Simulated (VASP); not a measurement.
Data:

```
CELL_PARAMETERS angstrom
      0.00000     2.90921     2.90921
      2.90921     0.00000     2.90921
      2.90921     2.90921     0.00000
ATOMIC_POSITIONS crystal
  Cs 0.00000 0.00000 0.00000
  F  0.50000 0.50000 0.50000
```

These are LDA (Ceperley-Alder, Perdew-Zunger), VASP's LDA PAW potentials (set 64) (plane waves; VASP) values and carry that method's errors. Settings: 520 eV cut-off, Gaussian smearing of 0.050 eV, potentials Cs_sv F.

Unless said otherwise, spin-orbit coupling is left out, though it shifts the bands of the heavy elements here.

**Question.** Give the energies of bands 3 to 11 at the high-symmetry points, in eV from the valence-band maximum.

**Answer.** 
| band | Γ | X | U | L | W |
|---|---|---|---|---|---|
| 3 | -4.65 | -6.38 | -6.12 | -5.71 | -5.91 |
| 4 | -4.65 | -5.36 | -5.47 | -4.68 | -5.91 |
| 5 | -4.65 | -5.36 | -5.13 | -4.68 | -4.94 |
| 6 | -0.53 | -0.26 | -0.66 | -1.20 | -1.07 |
| 7 | -0.53 | -0.26 | -0.60 | -1.12 | -0.14 |
| 8 | -0.53 | 0.00 | -0.09 | -1.12 | -0.14 |
| 9 | 5.43 | 5.36 | 6.42 | 6.58 | 7.56 |
| 10 | 8.06 | 7.78 | 8.85 | 9.61 | 7.56 |
| 11 | 8.06 | 11.18 | 9.18 | 9.61 | 8.94 |

The gap is direct, 5.36 eV, from the valence maximum at X to the conduction minimum at X.

Measured: gap 9.90 eV (computed value off by -4.54 eV), as given by Aguado et al., (1998), arXiv:cond-mat/9809176.

The compound is CsF in the rock salt structure. It was relaxed first, which changed the volume by -9 %.
